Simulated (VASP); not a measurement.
# LuIO (nod) (P4/nmm) in VASP: further runs

LuIO (nod) is run at these levels: PBEsol; tasks: single point, relaxation of cell and atoms.

All numbers are computed with VASP 6.6.1; they aren't measurements. Logs are shortened: lines on timing, memory, paths and dates and some standing lists are left out, and cuts for length are marked.

## Step 1: The cell of the first run

Symmetry: P4/nmm, No. 129, tetragonal system. Conventional cell: a = 3.823 Å, b = 3.823 Å, c = 9.274 Å, α = 90.00°, β = 90.00°, γ = 90.00°. Within 2.9 Å of Lu (site symmetry 4mm) lie 4 O at 2.19 Å. I (site symmetry 4mm) has 5 Lu at 3.29 to 4.00 Å and 4 O at 3.50 Å and 4 I at 3.82 Å within 4.3 Å. O (site symmetry -4m2) has 4 Lu at 2.19 Å and 4 O at 2.70 Å within 2.9 Å.

## Step 2: Single point, PBEsol

INCAR

```
PREC     = Accurate       # precision mode
ENCUT    = 520            # plane-wave cutoff, eV
EDIFF    = 1E-7           # SCF threshold, eV
ISMEAR   = 0              # smearing method
SIGMA    = 0.02           # smearing width, eV
LREAL    = False          # projectors in reciprocal space
LASPH    = True           # aspherical terms in the spheres
NELM     = 100            # most SCF steps
ALGO     = Normal         # electronic algorithm
ISIF     = 2              # what is computed and relaxed
LWAVE    = False          # write WAVECAR
LCHARG   = False          # write CHGCAR
GGA      = PS             # functional
NBANDS   = 47             # bands
```

KPOINTS

```
regular mesh
0
Gamma
  6 6 4
```

POSCAR

```
LuIO
1.0
    3.8233080981      0.0000000000      0.0000000000
    0.0000000000      3.8233080981      0.0000000000
    0.0000000000      0.0000000000      9.2744112618
Lu I O
2 2 2
Direct
    0.0000000000      0.5000000000      0.3852262856
    0.5000000000      0.0000000000      0.6147737144
    0.5000000000      0.0000000000      0.1835905295
    0.0000000000      0.5000000000      0.8164094705
    0.0000000000      0.0000000000      0.5000000000
    0.5000000000      0.5000000000      0.5000000000
```

Potentials or basis: VASP PAW PBE potentials, release 64 (Lu, I, O).

On the command line:

```
$ cat potpaw_PBE.64/Lu/POTCAR potpaw_PBE.64/I/POTCAR potpaw_PBE.64/O/POTCAR > POTCAR
$ mpirun -np 1 vasp_std > vasp.out
```

OUTCAR:

```text
PREC = Accurate
   ENCUT = 520
   EDIFF = 1E-7
   ISMEAR = 0
   LREAL = False
   LASPH = True
   NELM = 100
   ISIF = 2
   GGA = PS

 ion  position               nearest neighbor table
   1  0.000  0.500  0.385-   5 2.19   6 2.19   5 2.19   6 2.19   3 3.29   3 3.29   3 3.29   3 3.29
                             2 3.44   2 3.44   2 3.44   2 3.44
   2  0.500  0.000  0.615-   5 2.19   6 2.19   6 2.19   5 2.19   4 3.29   4 3.29   4 3.29   4 3.29
                             1 3.44   1 3.44   1 3.44   1 3.44
   3  0.500  0.000  0.184-   1 3.29   1 3.29   1 3.29   1 3.29
   4  0.000  0.500  0.816-   2 3.29   2 3.29   2 3.29   2 3.29
   5  0.000  0.000  0.500-   1 2.19   2 2.19   1 2.19   2 2.19
   6  0.500  0.500  0.500-   1 2.19   2 2.19   2 2.19   1 2.19

  LATTYP: Found a simple tetragonal cell.
 ALAT       =     3.8233080981
 C/A-ratio  =     2.4257556608

  Lattice vectors:

 A1 = (   3.8233080981,   0.0000000000,   0.0000000000)
 A2 = (   0.0000000000,   3.8233080981,   0.0000000000)
 A3 = (   0.0000000000,   0.0000000000,   9.2744112618)

Analysis of symmetry for initial positions (statically):
=====================================================================
 Subroutine PRICEL returns:
 Original cell was already a primitive cell.

 Routine SETGRP: Setting up the symmetry group for a
 simple tetragonal supercell.

 Subroutine GETGRP returns: Found 16 space group operations
 (whereof  8 operations were pure point group operations)
 out of a pool of 16 trial point group operations.

The static configuration has the point symmetry D_2d.
 The point group associated with its full space group is D_4h.

Analysis of symmetry for dynamics (positions and initial velocities):
=====================================================================
 Subroutine PRICEL returns:
 Original cell was already a primitive cell.

 Routine SETGRP: Setting up the symmetry group for a
 simple tetragonal supercell.

 Subroutine GETGRP returns: Found 16 space group operations
 (whereof  8 operations were pure point group operations)
 out of a pool of 16 trial point group operations.

The dynamic configuration has the point symmetry D_2d.
 The point group associated with its full space group is D_4h.

 Subroutine INISYM returns: Found 16 space group operations
 (whereof  8 operations are pure point group operations),
 and found     1 'primitive' translations

----------------------------------------------------------------------------------------

                                     Primitive cell

  volume of cell :     135.5704

  direct lattice vectors                    reciprocal lattice vectors
     3.823308098  0.000000000  0.000000000     0.261553601  0.000000000  0.000000000
     0.000000000  3.823308098  0.000000000     0.000000000  0.261553601  0.000000000
     0.000000000  0.000000000  9.274411262     0.000000000  0.000000000  0.107823556

  length of vectors
     3.823308098  3.823308098  9.274411262     0.261553601  0.261553601  0.107823556

  position of ions in fractional coordinates (direct lattice)
     0.000000000  0.500000000  0.385226286
     0.500000000  0.000000000  0.614773714
     0.500000000  0.000000000  0.183590530
     0.000000000  0.500000000  0.816409470
     0.000000000  0.000000000  0.500000000
     0.500000000  0.500000000  0.500000000

  ion indices of the primitive-cell ions
   primitive index   ion index
                 1           1
                 2           2
                 3           3
                 4           4
                 5           5
                 6           6

----------------------------------------------------------------------------------------

 KPOINTS: regular mesh

Automatic generation of k-mesh.
 Grid dimensions read from file:
 generate k-points for:    6    6    4

 Generating k-lattice:

  Cartesian coordinates                     Fractional coordinates (reciprocal lattice)
     0.043592267  0.000000000  0.000000000     0.166666667  0.000000000  0.000000000
     0.000000000  0.043592267  0.000000000     0.000000000  0.166666667  0.000000000
     0.000000000  0.000000000  0.026955889     0.000000000  0.000000000  0.250000000

  Length of vectors
     0.043592267  0.043592267  0.026955889

  Shift w.r.t. Gamma in fractional coordinates (k-lattice)
     0.000000000  0.000000000  0.000000000

 Subroutine IBZKPT returns following result:
 ===========================================

 Found     30 irreducible k-points:

 Following reciprocal coordinates:
            Coordinates               Weight
  0.000000  0.000000  0.000000      1.000000
  0.166667  0.000000  0.000000      4.000000
  0.333333  0.000000  0.000000      4.000000
  0.500000  0.000000  0.000000      2.000000
  0.166667  0.166667  0.000000      4.000000
  0.333333  0.166667  0.000000      8.000000
[... 16 lines left out ...]
  0.333333  0.000000  0.500000      4.000000
  0.500000  0.000000  0.500000      2.000000
 [... further k-points ...]
   k-points           NKPTS =     30   k-points in BZ     NKDIM =     30   number of bands    NBANDS=     47
   number of dos      NEDOS =    301   number of ions     NIONS =      6
   total plane-waves  NPLWV =  54880
   dimension x,y,z NGX =    28 NGY =   28 NGZ =   70
   dimension x,y,z NGXF=    56 NGYF=   56 NGZF=  140
   ions per type =               2   2   2
   NGX,Y,Z   is equivalent  to a cutoff of  12.18, 12.18, 12.55 a.u.
   NGXF,Y,Z  is equivalent  to a cutoff of  24.35, 24.35, 25.10 a.u.
 SYSTEM =  unknown system
   PREC   = accura    normal or accurate (medium, high low for compatibility)
   ISTART =      0    job   : 0-new  1-cont  2-samecut
   ICHARG =      2    charge: 1-file 2-atom 10-const
   ISPIN  =      1    spin polarized calculation?
   LNONCOLLINEAR =      F non collinear calculations
   LSORBIT =      F    spin-orbit coupling
   LASPH  =      T    aspherical Exc in radial PAW
   ENCUT  =  520.0 eV  38.22 Ry    6.18 a.u.   7.11  7.11 17.24*2*pi/ulx,y,z
   NELM   =    100;   NELMIN=  2; NELMDL= -5     # of ELM steps
   EDIFF  = 0.1E-06   stopping-criterion for ELM
   LREAL  =      F    real-space projection
   EDIFFG = 0.1E-05   stopping-criterion for IOM
   NSW    =      0    number of steps for IOM
   IBRION =     -1    ionic relax: 0-MD 1-quasi-New 2-CG
   NFREE  =      0    steps in history (QN), initial steepest desc. (CG)
   ISIF   =      2    stress and relaxation
   ISYM   =      2    0-nonsym 1-usesym 2-fastsym
   POTIM  = 0.5000    time-step for ionic-motion
   TEBEG  =    0.0;   TEEND  =   0.0 temperature during run
   PSTRESS=    0.0 pullay stress
   NELECT =      76.0000    total number of electrons
   NUPDOWN=      -1.0000    fix difference up-down
   EMIN   =  10.00;   EMAX   =-10.00  energy-range for DOS
   EFERMI =   0.00;   METHOD = LEGACY
   ISMEAR =     0;   SIGMA  =   0.02  broadening in eV -4-tet -1-fermi 0-gaus
   EFERMI_NEDOS =   21; number of points for ismear=-14 and -15
   IALGO  =     38    algorithm
   IMIX   =      4    mixing-type and parameters
     AMIX     =   0.40;   BMIX     =  1.00
     AMIX_MAG =   1.60;   BMIX_MAG =  1.00
  volume/ion in A,a.u.               =      22.60       152.48
  Fermi-wavevector in a.u.,A,eV,Ry     =   1.349867  2.550879 24.791740  1.822141
  Thomas-Fermi vector in A             =   2.477419
   LORBIT       =      0    0 simple, 1 ext, 2 COOP (PROOUT), +10 PAW based schemes
   GGA     = PS    functional components
   LHFCALC =     F    Hartree Fock is set to
   AEXX    =    0.0000 exact exchange contribution
   IVDW    =     0    specifies the selected vdW correction
   LEPSILON=     F    determine dielectric tensor
   LRPA    =     F    only Hartree local field effects (RPA)
 non-spin polarized calculation
 Gauss-broadening in eV      SIGMA  =   0.02
  energy-cutoff  :      520.00
  volume of cell :      135.57
 maximum number of plane-waves:      3672
   NGX = 15   NGY = 15   NGZ = 35

 number of electron      75.9999999 magnetization

 Free energy of the ion-electron system (eV)
  ---------------------------------------------------
  ext. energy  EPLUGINS =         0.00000000
  ---------------------------------------------------
  free energy    TOTEN  =       -39.88890602 eV

  energy without entropy =      -39.88890602  energy(sigma->0) =      -39.88890602

 E-fermi :   3.1975     XC(G=0): -10.0846

 val. band max:        2.9260432929   @ k =   0.3333   0.0000   0.0000
 cond. band min:       6.0783819432   @ k =   0.5000   0.5000   0.0000
 fundamental gap:      3.1523386504
 Fermi energy:         3.1974716309

 k-point     1 :       0.0000    0.0000    0.0000
  band No.  band energies     occupation
      1     -51.7758      2.00000
      2     -51.7483      2.00000
      3     -22.9440      2.00000
      4     -22.5510      2.00000
      5     -22.5510      2.00000
      6     -22.5103      2.00000
[... 39 lines left out ...]
     46      10.2368      0.00000
     47      10.3651      0.00000

 k-point     2 :       0.1667    0.0000    0.0000
  band No.  band energies     occupation
      1     -51.7731      2.00000
      2     -51.7493      2.00000
      3     -22.9459      2.00000
      4     -22.6559      2.00000
      5     -22.5359      2.00000
      6     -22.4795      2.00000
[... 39 lines left out ...]
     46       9.8051      0.00000
     47       9.9533      0.00000

 k-point     3 :       0.3333    0.0000    0.0000
  band No.  band energies     occupation
      1     -51.7664      2.00000
      2     -51.7526      2.00000
      3     -22.9532      2.00000
      4     -22.8185      2.00000
      5     -22.4964      2.00000
      6     -22.4728      2.00000
[... 39 lines left out ...]
     46       9.3537      0.00000
     47       9.6301      0.00000

 k-point     4 :       0.5000    0.0000    0.0000
  band No.  band energies     occupation
      1     -51.7587      2.00000
      2     -51.7587      2.00000
      3     -22.9287      2.00000
      4     -22.9287      2.00000
      5     -22.4782      2.00000
      6     -22.4782      2.00000
[... 939 lines left out ...]
     46       9.1359      0.00000
     47       9.8275      0.00000

 k-point    23 :       0.3333    0.0000    0.5000
  band No.  band energies     occupation
      1     -51.7664      2.00000
      2     -51.7526      2.00000
      3     -22.9532      2.00000
      4     -22.8185      2.00000
      5     -22.4964      2.00000
      6     -22.4728      2.00000
[... 39 lines left out ...]
     46       9.5726      0.00000
     47       9.6081      0.00000

 k-point    24 :       0.5000    0.0000    0.5000
  band No.  band energies     occupation
      1     -51.7587      2.00000
      2     -51.7587      2.00000
      3     -22.9287      2.00000
      4     -22.9287      2.00000
      5     -22.4782      2.00000
      6     -22.4782      2.00000
[... 39 lines left out ...]
     46       8.5463      0.00000
     47       9.3934      0.00000

 [... further k-points ...]

------------------------ aborting loop because EDIFF is reached ----------------------------------------

  FORCE on cell =-STRESS in cart. coord.  units (eV):
  Direction    XX          YY          ZZ          XY          YZ          ZX
  --------------------------------------------------------------------------------------
  -------------------------------------------------------------------------------------
  Total        0.4455865      0.4455865      0.2798064      0.0000000      0.0000000     -0.0000000
  in kB        5.2659616      5.2659616      3.3067641      0.0000000      0.0000000     -0.0000000
  external PRESSURE =       4.6128957 kB  Pullay stress =       0.0000000 kB

 VOLUME and BASIS-vectors are now :
 -----------------------------------------------------------------------------
  energy-cutoff  :      520.00
  volume of cell :      135.57
      direct lattice vectors                 reciprocal lattice vectors
     3.823308098  0.000000000  0.000000000     0.261553601  0.000000000  0.000000000
     0.000000000  3.823308098  0.000000000     0.000000000  0.261553601  0.000000000
     0.000000000  0.000000000  9.274411262     0.000000000  0.000000000  0.107823556

 POSITION                                       TOTAL-FORCE (eV/Angst)
 -----------------------------------------------------------------------------------
      0.00000      1.91165      3.57275        -0.000000      0.000000     -0.126153
      1.91165      0.00000      5.70166         0.000000      0.000000      0.126153
      1.91165      0.00000      1.70269         0.000000     -0.000000     -0.012034
      0.00000      1.91165      7.57172         0.000000      0.000000      0.012034
      0.00000      0.00000      4.63721         0.000000     -0.000000      0.000000
      1.91165      1.91165      4.63721         0.000000      0.000000      0.000000
 -----------------------------------------------------------------------------------
    total drift:                                0.000000     -0.000000      0.000000

  FREE ENERGIE OF THE ION-ELECTRON SYSTEM (eV)
  ---------------------------------------------------
  free  energy   TOTEN  =       -39.8889060237 eV

  energy  without entropy=      -39.8889060237  energy(sigma->0) =      -39.88890602
```

Wall time 4.2 min (1 thread of Intel Xeon Platinum 8375C at 2.90GHz (Ice Lake), shared host); peak memory 0.34 GiB.

What came out:

```yaml
Free_energy: -39.8889 eV
Pressure: 0.5 GPa
Largest_force: 0.126 eV/Å
Band_gap_on_the_k_mesh: 3.15 eV, indirect (least direct gap 3.43 eV)
```

Forces in eV/Å, atoms in the order of the input:
```
Lu   0.000  0.000 -0.126
Lu   0.000  0.000  0.126
I    0.000  0.000 -0.012
I    0.000  0.000  0.012
O    0.000  0.000  0.000
O    0.000  0.000  0.000
```

Levels at points of the mesh, in eV from the valence-band top:
```csv
k point,band 35,band 36,band 37,band 38,band 39,band 40,band 41,band 42
"(0.00, 0.00, 0.00)",-0.58,-0.50,-0.18,-0.18,3.25,3.70,4.42,4.44
"(0.50, 0.00, 0.00)",-1.50,-1.50,-0.04,-0.04,4.85,4.85,4.96,4.96
"(0.50, 0.50, 0.00)",-1.75,-1.75,-1.08,-1.08,3.15,3.15,4.58,4.58
"(0.00, 0.00, 0.50)",-0.40,-0.40,-0.36,-0.36,3.42,3.83,4.44,4.51
"(0.50, 0.00, 0.50)",-1.27,-1.27,-0.04,-0.04,4.66,4.66,5.04,5.04
"(0.50, 0.50, 0.50)",-1.75,-1.75,-1.05,-1.05,3.17,3.17,4.70,4.70
```

Caveat: the PAW data sets were made with another functional, which shifts forces and pressure a little; spin-orbit coupling is left out, which moves the levels of the heavy elements; this functional lacks dispersion, which binds the layers, so the pressure and a relaxed spacing across them are unreliable.

[end of part 1 of 2]
